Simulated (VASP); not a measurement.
# CeTe2 (P4/nmm) in VASP: notebook, part 2 of 2

VASP 6.6.1. The steps go on from the part before.

## Step 4: Single point, PBE, collinear spin, ferromagnetic start

File INCAR:

```
SYSTEM = CeTe2
PREC = Accurate
ENCUT = 520
EDIFF = 1E-6
ISMEAR = 0
SIGMA = 0.011
LREAL = .FALSE.
LASPH = .TRUE.
NELM = 150
ALGO = Normal
ISIF = 2
LWAVE = .FALSE.
LCHARG = .FALSE.
ISPIN = 2
MAGMOM = 1 1 0 0 0 0
LORBIT = 11
LMAXMIX = 6
GGA = PE
NBANDS = 37
```

File KPOINTS:

```
regular mesh
0
G
  6 6 3
  0 0 0
```

File POSCAR:

```
CeTe2
1.0
    4.5200000000      0.0000000000      0.0000000000
    0.0000000000      4.5200000000      0.0000000000
    0.0000000000      0.0000000000      9.1200000000
Ce Te
2 4
Direct
    0.0000000000      0.5000000000      0.7400000000
    0.5000000000      0.0000000000      0.2600000000
    0.0000000000      0.5000000000      0.3750000000
    0.5000000000      0.0000000000      0.6250000000
    0.5000000000      0.5000000000      0.0000000000
    0.0000000000      0.0000000000      0.0000000000
```

Potentials or basis: VASP PAW PBE potentials, release 64 (Ce, Te).

Command:

```sh
cat potpaw_PBE.64/Ce/POTCAR potpaw_PBE.64/Te/POTCAR > POTCAR
mpirun -np 1 vasp_std > vasp.out
```

OUTCAR:

```text
SYSTEM = CeTe2
   PREC = Accurate
   ENCUT = 520
   EDIFF = 1E-6
   ISMEAR = 0
   LREAL = .FALSE.
   LASPH = .TRUE.
   NELM = 150
   ISIF = 2
   ISPIN = 2
   LORBIT = 11
   GGA = PE

 ion  position               nearest neighbor table
   1  0.000  0.500  0.740-   5 3.28   6 3.28   6 3.28   5 3.28   3 3.33   4 3.36   4 3.36   4 3.36
                             4 3.36
   2  0.500  0.000  0.260-   5 3.28   6 3.28   5 3.28   6 3.28   4 3.33   3 3.36   3 3.36   3 3.36
                             3 3.36
   3  0.000  0.500  0.375-   1 3.33   2 3.36   2 3.36   2 3.36   2 3.36
   4  0.500  0.000  0.625-   2 3.33   1 3.36   1 3.36   1 3.36   1 3.36
   5  0.500  0.500  0.000-   6 3.20   6 3.20   6 3.20   6 3.20   2 3.28   1 3.28   1 3.28   2 3.28

   6  0.000  0.000  0.000-   5 3.20   5 3.20   5 3.20   5 3.20   2 3.28   2 3.28   1 3.28   1 3.28

  LATTYP: Found a simple tetragonal cell.
 ALAT       =     4.5200000000
 C/A-ratio  =     2.0176991150

  Lattice vectors:

 A1 = (   4.5200000000,   0.0000000000,   0.0000000000)
 A2 = (   0.0000000000,   4.5200000000,   0.0000000000)
 A3 = (   0.0000000000,   0.0000000000,   9.1200000000)

Analysis of symmetry for initial positions (statically):
=====================================================================
 Subroutine PRICEL returns:
 Original cell was already a primitive cell.

 Routine SETGRP: Setting up the symmetry group for a
 simple tetragonal supercell.

 Subroutine GETGRP returns: Found 16 space group operations
 (whereof  8 operations were pure point group operations)
 out of a pool of 16 trial point group operations.

[... 185 lines left out ...]

 val. band max:        7.4087165949   @ k =   0.1667   0.0000   0.0000
 cond. band min:       7.4137539641   @ k =   0.5000   0.3333   0.3333
 fundamental gap:      0.0050373691
 Fermi energy:         7.4118806381

 spin component 1

 k-point     1 :       0.0000    0.0000    0.0000
  band No.  band energies     occupation
      1     -27.6723      1.00000
      2     -27.6704      1.00000
      3     -10.6690      1.00000
      4     -10.5082      1.00000
      5     -10.4565      1.00000
      6     -10.4565      1.00000
[... 769 lines left out ...]
     35       7.9142      0.00000
     36       7.9142      0.00000
 Fermi energy:         7.4118806381

 spin component 2

 k-point     1 :       0.0000    0.0000    0.0000
  band No.  band energies     occupation
      1     -27.2564      1.00000
      2     -27.2543      1.00000
      3     -10.3566      1.00000
      4     -10.1777      1.00000
      5     -10.1376      1.00000
      6     -10.1376      1.00000
[... 769 lines left out ...]
     35       8.4084      0.00000
     36       8.4084      0.00000
 [bands above 36 left out]

------------------------ aborting loop because EDIFF is reached ----------------------------------------

  FORCE on cell =-STRESS in cart. coord.  units (eV):
  Direction    XX          YY          ZZ          XY          YZ          ZX
  --------------------------------------------------------------------------------------
  -------------------------------------------------------------------------------------
  Total       -0.0655565     -0.0655565      0.0096452      0.0000000      0.0000000      0.0000000
  in kB       -0.5637089     -0.5637089      0.0829377      0.0000000      0.0000000      0.0000000
  external PRESSURE =      -0.3481600 kB  Pullay stress =       0.0000000 kB

 VOLUME and BASIS-vectors are now :
 -----------------------------------------------------------------------------
  energy-cutoff  :      520.00
  volume of cell :      186.33
      direct lattice vectors                 reciprocal lattice vectors
     4.520000000  0.000000000  0.000000000     0.221238938  0.000000000  0.000000000
     0.000000000  4.520000000  0.000000000     0.000000000  0.221238938  0.000000000
     0.000000000  0.000000000  9.120000000     0.000000000  0.000000000  0.109649123

 POSITION                                       TOTAL-FORCE (eV/Angst)
 -----------------------------------------------------------------------------------
      0.00000      2.26000      6.74880         0.000000      0.000000     -0.567540
      2.26000      0.00000      2.37120        -0.000000     -0.000000      0.567540
      0.00000      2.26000      3.42000         0.000000     -0.000000     -0.330582
      2.26000      0.00000      5.70000         0.000000      0.000000      0.330582
      2.26000      2.26000      0.00000         0.000000      0.000000      0.000000
      0.00000      0.00000      0.00000         0.000000     -0.000000      0.000000
 -----------------------------------------------------------------------------------
    total drift:                                0.000000      0.000000      0.000000

  FREE ENERGIE OF THE ION-ELECTRON SYSTEM (eV)
  ---------------------------------------------------
  free  energy   TOTEN  =       -31.6661888764 eV

  energy  without entropy=      -31.6649343656  energy(sigma->0) =      -31.66556162

 total charge

# of ion       s       p       d       f       tot
--------------------------------------------------
    1        2.034   5.708   0.669   1.142   9.553
    2        2.034   5.708   0.669   1.142   9.553
    3        1.353   2.058   0.015   0.000   3.425
    4        1.353   2.058   0.015   0.000   3.425
    5        1.396   1.957   0.046   0.000   3.399
    6        1.396   1.957   0.046   0.000   3.399
--------------------------------------------------
tot          9.567  19.444   1.459   2.285  32.754

 magnetization (x)

# of ion       s       p       d       f       tot
--------------------------------------------------
    1       -0.003  -0.004   0.023   0.850   0.867
    2       -0.003  -0.004   0.023   0.850   0.867
    3       -0.001  -0.024   0.001   0.000  -0.025
    4       -0.001  -0.024   0.001   0.000  -0.025
    5       -0.002  -0.009   0.001   0.000  -0.009
    6       -0.002  -0.009   0.001   0.000  -0.009
--------------------------------------------------
tot         -0.011  -0.075   0.051   1.700   1.666
```

OSZICAR:

```text
N       E                     dE             d eps       ncg     rms          rms(c)
DAV:   1     0.428187603281E+03    0.42819E+03   -0.18002E+04  2960   0.128E+03
DAV:   2     0.547375297874E+02   -0.37345E+03   -0.33794E+03  3487   0.269E+02
DAV:   3    -0.258919846506E+02   -0.80630E+02   -0.74979E+02  3358   0.132E+02
DAV:   4    -0.311162428325E+02   -0.52243E+01   -0.50002E+01  4063   0.311E+01
DAV:   5    -0.316011624732E+02   -0.48492E+00   -0.48012E+00  5432   0.773E+00    0.113E+01
DAV:   6    -0.319199887690E+02   -0.31883E+00   -0.34655E+00  5044   0.880E+00    0.109E+01
DAV:   7    -0.317596325347E+02    0.16036E+00   -0.39066E+00  4643   0.806E+00    0.654E+00
DAV:   8    -0.317352431880E+02    0.24389E-01   -0.20997E+00  4783   0.807E+00    0.403E+00
DAV:   9    -0.316651287325E+02    0.70114E-01   -0.30497E-01  4858   0.284E+00    0.158E+00
DAV:  10    -0.316625891654E+02    0.25396E-02   -0.51720E-02  5278   0.918E-01    0.522E-01
DAV:  11    -0.316670097381E+02   -0.44206E-02   -0.99756E-03  4730   0.457E-01    0.532E-01
DAV:  12    -0.316666255205E+02    0.38422E-03   -0.11823E-03  5300   0.219E-01    0.385E-01
DAV:  13    -0.316660537881E+02    0.57173E-03   -0.23227E-03  4968   0.201E-01    0.246E-01
DAV:  14    -0.316662747623E+02   -0.22097E-03   -0.49839E-04  4982   0.129E-01    0.176E-01
DAV:  15    -0.316661767293E+02    0.98033E-04   -0.10179E-03  4944   0.161E-01    0.454E-02
DAV:  16    -0.316661874139E+02   -0.10685E-04   -0.80383E-05  4650   0.569E-02    0.215E-02
DAV:  17    -0.316661886609E+02   -0.12470E-05   -0.10234E-05  5139   0.157E-02    0.125E-02
DAV:  18    -0.316661888764E+02   -0.21550E-06   -0.37346E-06  3815   0.106E-02
   1 F= -.31666189E+02 E0= -.31665562E+02  d E =-.125451E-02  mag=     1.7753
```

stdout:

```text
POSCAR found type information on POSCAR CeTe
 POSCAR found :  2 types and       6 ions
 scaLAPACK will be used
 LDA part: xc-table for (Slater+PW92), standard interpolation
 POSCAR, INCAR and KPOINTS ok, starting setup
 FFT: planning ... GRIDC
 FFT: planning ... GRID_SOFT
 FFT: planning ... GRID
 WAVECAR not read
 entering main loop
```

Wall time 3.4 min (1 thread of Intel Xeon 6975P-C (Granite Rapids), shared host); peak memory 0.47 GiB.

Results:

* Free energy: -31.6662 eV
* Pressure: 0.0 GPa
* Largest force: 0.568 eV/Å
* Band gap on the k mesh: none (metal or under the smearing width)
* Net moment: 1.77 μB per cell
* Site moments: Ce +0.87; Te -0.03, -0.01 μB
* Valence electrons inside the program's atomic spheres: Ce 9.55; Te 3.42, 3.40

Forces in eV/Å, atoms in the order of the input:
```
Ce   0.000  0.000 -0.568
Ce   0.000  0.000  0.568
Te   0.000  0.000 -0.331
Te   0.000  0.000  0.331
Te   0.000  0.000  0.000
Te   0.000  0.000  0.000
```

Caveat: the magnetic or orbital state may not be the lowest; spin-orbit coupling is left out, which moves the levels of the heavy elements; without U or exact exchange the f levels are misplaced, which can shift volumes. The state reached can hang on the start; a lower one may exist.
